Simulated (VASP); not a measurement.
# Si (P-1) in VASP: single point with PBEsol+D4

Aim: the single point of Si with PBEsol+D4.

Everything below comes from runs of VASP 6.6.1. Logs are shortened: lines on timing, memory, paths and dates and some standing lists are left out, and cuts for length are marked.

## 1. The structure

The typed cell holds 2 atoms: a = 3.607 Å, b = 3.607 Å, c = 3.607 Å, α = 97.80°, β = 97.80°, γ = 136.76°.

This isn't the form of Si at room conditions, which is diamond.

## 2. Single point, PBEsol+D4

Contents of INCAR:

```
SYSTEM = Si
PREC     = Accurate       ! precision mode
ENCUT    = 520            ! plane-wave cutoff, eV
EDIFF    = 1E-7           ! SCF threshold, eV
ISMEAR   = -1             ! smearing method
SIGMA    = 0.01           ! smearing width, eV
LREAL    = .False.        ! projectors in reciprocal space
LASPH    = .True.         ! aspherical terms in the spheres
NELM     = 60             ! most SCF steps
ALGO     = Normal         ! electronic algorithm
ISIF     = 2              ! what is computed and relaxed
LWAVE    = .False.        ! write WAVECAR
LCHARG   = .True.         ! write CHGCAR
GGA      = PS             ! functional
IVDW     = 13             ! dispersion correction
LELF     = .True.         ! ELF
LVHAR    = .True.       
NBANDS   = 11             ! bands
```

Contents of KPOINTS:

```
regular mesh
0
Gamma
  7 7 5
  0 0 0
```

Contents of POSCAR:

```
Si
1.0
   -2.3713700000      2.3713700000      1.3292700000
    2.3713700000     -2.3713700000      1.3292700000
    2.3713700000      2.3713700000     -1.3292700000
Si
2
Direct
    0.2389500000      0.7274900000      0.4185900000
    0.4831700000      0.5292800000      0.9860400000
```

Potentials or basis: VASP PAW PBE potentials, release 64 (Si).

Run with:

```bash
$ cat potpaw_PBE.64/Si/POTCAR > POTCAR
$ mpirun -np 1 vasp_std > vasp.out
```

OUTCAR:

```text
SYSTEM = Si
   PREC = Accurate
   ENCUT = 520
   EDIFF = 1E-7
   ISMEAR = -1
   LREAL = .False.
   LASPH = .True.
   NELM = 60
   ISIF = 2
   GGA = PS
   IVDW = 13

 ion  position               nearest neighbor table
   1  0.239  0.727  0.419-   2 2.17   2 2.47   2 2.51   2 2.74   2 2.90   2 3.08   2 3.11
   2  0.483  0.529  0.986-   1 2.17   1 2.47   1 2.51   1 2.74   1 2.90   1 3.08   1 3.11

  LATTYP: Found a body centered tetragonal cell.
 ALAT       =     4.7427400000
 C/A-ratio  =     0.5605493871

  Lattice vectors:

 A1 = (  -2.3713700000,   2.3713700000,   1.3292700000)
 A2 = (   2.3713700000,  -2.3713700000,   1.3292700000)
 A3 = (   2.3713700000,   2.3713700000,  -1.3292700000)

Analysis of symmetry for initial positions (statically):
=====================================================================
 Subroutine PRICEL returns:
 Original cell was already a primitive cell.

 Routine SETGRP: Setting up the symmetry group for a
 body centered tetragonal supercell.

 Subroutine GETGRP returns: Found  2 space group operations
 (whereof  1 operations were pure point group operations)
 out of a pool of 16 trial point group operations.

The static configuration has the point symmetry C_1 .
 The point group associated with its full space group is S_2 .

Analysis of symmetry for dynamics (positions and initial velocities):
=====================================================================
 Subroutine PRICEL returns:
 Original cell was already a primitive cell.

 Routine SETGRP: Setting up the symmetry group for a
 body centered tetragonal supercell.

 Subroutine GETGRP returns: Found  2 space group operations
 (whereof  1 operations were pure point group operations)
 out of a pool of 16 trial point group operations.

The dynamic configuration has the point symmetry C_1 .
 The point group associated with its full space group is S_2 .

 Subroutine INISYM returns: Found  2 space group operations
 (whereof  1 operations are pure point group operations),
 and found     1 'primitive' translations

----------------------------------------------------------------------------------------

                                     Primitive cell

  volume of cell :      29.9000

  direct lattice vectors                    reciprocal lattice vectors
    -2.371370000  2.371370000  1.329270000     0.000000000  0.210848581  0.376146306
     2.371370000 -2.371370000  1.329270000     0.210848581  0.000000000  0.376146306
     2.371370000  2.371370000 -1.329270000     0.210848581  0.210848581  0.000000000

  length of vectors
     3.607457565  3.607457565  3.607457565     0.431211280  0.431211280  0.298184923

  position of ions in fractional coordinates (direct lattice)
     0.238950000  0.727490000  0.418590000
     0.483170000  0.529280000  0.986040000

  ion indices of the primitive-cell ions
   primitive index   ion index
                 1           1
                 2           2

----------------------------------------------------------------------------------------

 KPOINTS: regular mesh

Automatic generation of k-mesh.
 Grid dimensions read from file:
 generate k-points for:    7    7    5

 Generating k-lattice:

  Cartesian coordinates                     Fractional coordinates (reciprocal lattice)
     0.000000000  0.030121226  0.053735187     0.142857143  0.000000000  0.000000000
     0.030121226  0.000000000  0.053735187     0.000000000  0.142857143  0.000000000
     0.042169716  0.042169716  0.000000000     0.000000000  0.000000000  0.200000000

  Length of vectors
     0.061601611  0.061601611  0.059636985

  Shift w.r.t. Gamma in fractional coordinates (k-lattice)
     0.000000000  0.000000000  0.000000000

 -----------------------------------------------------------------------------
|                                                                             |
|           W    W    AA    RRRRR   N    N  II  N    N   GGGG   !!!           |
|           W    W   A  A   R    R  NN   N  II  NN   N  G    G  !!!           |
|           W    W  A    A  R    R  N N  N  II  N N  N  G       !!!           |
|           W WW W  AAAAAA  RRRRR   N  N N  II  N  N N  G  GGG   !            |
|           WW  WW  A    A  R   R   N   NN  II  N   NN  G    G                |
|           W    W  A    A  R    R  N    N  II  N    N   GGGG   !!!           |
|                                                                             |
|     Your reciprocal lattice and k-lattice belong to different lattice       |
|     classes:                                                                |
|                                                                             |
|        The reciprocal lattice is body-centered tetragonal,                  |
|        whereas your k-lattice is base-centered monoclinic.                  |
|                                                                             |
|     Results are often still useful ...                                      |
|                                                                             |
 -----------------------------------------------------------------------------

 WARNING: IBZKPT: internal override: KBLOWUP is changed to .FALSE.
      ... skipping the blow-up phase ...

 Subroutine IBZKPT returns following result:
 ===========================================

 Found    123 irreducible k-points:

 Following reciprocal coordinates:
            Coordinates               Weight
  0.000000  0.000000  0.000000      1.000000
  0.142857  0.000000 -0.000000      2.000000
  0.285714  0.000000 -0.000000      2.000000
  0.428571  0.000000 -0.000000      2.000000
  0.000000  0.142857 -0.000000      2.000000
  0.142857  0.142857 -0.000000      2.000000
[... 16 lines left out ...]
 -0.428571  0.428571  0.000000      2.000000
 -0.285714  0.428571  0.000000      2.000000
 [... further k-points ...]
   k-points           NKPTS =    123   k-points in BZ     NKDIM =    123   number of bands    NBANDS=     11
   number of dos      NEDOS =    301   number of ions     NIONS =      2
   total plane-waves  NPLWV =  21952
   dimension x,y,z NGX =    28 NGY =   28 NGZ =   28
   dimension x,y,z NGXF=    56 NGYF=   56 NGZF=   56
   ions per type =               2
   NGX,Y,Z   is equivalent  to a cutoff of  12.90, 12.90, 12.90 a.u.
   NGXF,Y,Z  is equivalent  to a cutoff of  25.81, 25.81, 25.81 a.u.
 SYSTEM =  Si
   PREC   = accura    normal or accurate (medium, high low for compatibility)
   ISTART =      0    job   : 0-new  1-cont  2-samecut
   ICHARG =      2    charge: 1-file 2-atom 10-const
   ISPIN  =      1    spin polarized calculation?
   LNONCOLLINEAR =      F non collinear calculations
   LSORBIT =      F    spin-orbit coupling
   LASPH  =      T    aspherical Exc in radial PAW
   ENCUT  =  520.0 eV  38.22 Ry    6.18 a.u.   6.71  6.71  6.71*2*pi/ulx,y,z
   NELM   =     60;   NELMIN=  2; NELMDL= -5     # of ELM steps
   EDIFF  = 0.1E-06   stopping-criterion for ELM
   LREAL  =      F    real-space projection
   EDIFFG = 0.1E-05   stopping-criterion for IOM
   NSW    =      0    number of steps for IOM
   IBRION =     -1    ionic relax: 0-MD 1-quasi-New 2-CG
   NFREE  =      0    steps in history (QN), initial steepest desc. (CG)
   ISIF   =      2    stress and relaxation
   ISYM   =      2    0-nonsym 1-usesym 2-fastsym
   POTIM  = 0.5000    time-step for ionic-motion
   TEBEG  =    0.0;   TEEND  =   0.0 temperature during run
   PSTRESS=    0.0 pullay stress
   NELECT =       8.0000    total number of electrons
   NUPDOWN=      -1.0000    fix difference up-down
   EMIN   =  10.00;   EMAX   =-10.00  energy-range for DOS
   EFERMI =   0.00;   METHOD = LEGACY
   ISMEAR =    -1;   SIGMA  =   0.01  broadening in eV -4-tet -1-fermi 0-gaus
   EFERMI_NEDOS =   21; number of points for ismear=-14 and -15
   IALGO  =     38    algorithm
   IMIX   =      4    mixing-type and parameters
     AMIX     =   0.40;   BMIX     =  1.00
     AMIX_MAG =   1.60;   BMIX_MAG =  1.00
  volume/ion in A,a.u.               =      14.95       100.89
  Fermi-wavevector in a.u.,A,eV,Ry     =   1.054907  1.993485 15.140958  1.112829
  Thomas-Fermi vector in A             =   2.190085
   LORBIT       =      0    0 simple, 1 ext, 2 COOP (PROOUT), +10 PAW based schemes
   GGA     = PS    functional components
   LHFCALC =     F    Hartree Fock is set to
   AEXX    =    0.0000 exact exchange contribution
   IVDW    =    13    specifies the selected vdW correction
   LEPSILON=     F    determine dielectric tensor
   LRPA    =     F    only Hartree local field effects (RPA)
 non-spin polarized calculation
  energy-cutoff  :      520.00
  volume of cell :       29.90
 maximum number of plane-waves:       816
   NGX = 13   NGY = 13   NGZ = 13

 number of electron       8.0000000 magnetization

 Free energy of the ion-electron system (eV)
  ---------------------------------------------------
  ext. energy  EPLUGINS =         0.00000000
  ---------------------------------------------------
  free energy    TOTEN  =       -10.80850683 eV

  energy without entropy =      -10.80824324  energy(sigma->0) =      -10.80837504

 E-fermi :   9.3257     XC(G=0): -11.0238

 val. band max:        9.3192251272   @ k =   0.2857   0.4286   0.2000
 cond. band min:       9.3337961849   @ k =   0.0000   0.4286   0.2000
 fundamental gap:      0.0145710577
 Fermi energy:         9.3257322131

 k-point     1 :       0.0000    0.0000    0.0000
  band No.  band energies     occupation
      1      -4.6890      2.00000
      2       6.7239      2.00000
      3       7.0430      2.00000
      4       7.5898      2.00000
      5      10.4402      0.00000
      6      16.9953      0.00000
      7      18.0871      0.00000
      8      18.7021      0.00000
      9      18.8656      0.00000
     10      19.2022      0.00000
     11      20.1468      0.00000
[... 309 lines left out ...]
 k-point    24 :      -0.2857    0.4286    0.0000
  band No.  band energies     occupation
      1      -2.6600      2.00000
      2       1.1147      2.00000
      3       7.7855      2.00000
      4      10.6515      0.00000
      5      11.8027      0.00000
      6      12.5765      0.00000
      7      14.4640      0.00000
      8      15.9255      0.00000
      9      18.6035      0.00000
     10      21.3963      0.00000
     11      22.7158      0.00000

 [... further k-points ...]

------------------------ aborting loop because EDIFF is reached ----------------------------------------

  DFT-D4 for vdW energy calculation

  Edisp (eV):   -0.49522

  FORCE on cell =-STRESS in cart. coord.  units (eV):
  Direction    XX          YY          ZZ          XY          YZ          ZX
  --------------------------------------------------------------------------------------
  -------------------------------------------------------------------------------------
  Total       3.63285    -0.51629    -0.74508    -0.00855     0.11060    -0.80662
  in kB     194.66425   -27.66523   -39.92465    -0.45793     5.92666   -43.22253
  external pressure =       42.36 kB  Pullay stress =        0.00 kB

 VOLUME and BASIS-vectors are now :
 -----------------------------------------------------------------------------
  energy-cutoff  :      520.00
  volume of cell :       29.90
      direct lattice vectors                 reciprocal lattice vectors
    -2.371370000  2.371370000  1.329270000     0.000000000  0.210848581  0.376146306
     2.371370000 -2.371370000  1.329270000     0.210848581  0.000000000  0.376146306
     2.371370000  2.371370000 -1.329270000     0.210848581  0.210848581  0.000000000

 POSITION                                       TOTAL-FORCE (eV/Angst)
 -----------------------------------------------------------------------------------
      2.15114     -0.16588      0.72824         2.718979      0.130800     -0.728365
      2.44761      2.22892      0.03511        -2.718979     -0.130800      0.728365
 -----------------------------------------------------------------------------------
    total drift:                               -0.000000      0.000000     -0.000000

  FREE ENERGIE OF THE ION-ELECTRON SYSTEM (eV)
  ---------------------------------------------------
  free  energy   TOTEN  =       -11.3037288332 eV

  energy  without entropy=      -11.3034652458  energy(sigma->0) =      -11.30359704
```

Wall time 72 s (1 thread of AMD EPYC 7R43 (Zen 3), shared host); peak memory 0.12 GiB.

What came out:

```
Free energy                : -11.3037 eV
Pressure                   : 4.2 GPa
Largest force              : 2.818 eV/Å
Band gap on the k mesh     : none (metal or under the smearing width)
Dispersion energy per atom : -0.248 eV
```

Forces in eV/Å, atoms in the order of the input:
```
Si   2.719  0.131 -0.728
Si  -2.719 -0.131  0.728
```

Levels at points of the mesh, in eV from the Fermi level:
```tsv
k point	band 1	band 2	band 3	band 4	band 5	band 6	band 7	band 8
(0.00, 0.00, 0.00)	-14.01	-2.60	-2.28	-1.74	1.11	7.67	8.76	9.38
```

Caveat: the k mesh is coarse (spacing up to 0.39 Å⁻¹), so the values aren't converged; the PAW data sets were made with another functional, which shifts forces and pressure a little; pairwise dispersion overbinds metals, which lowers pressure and volume.
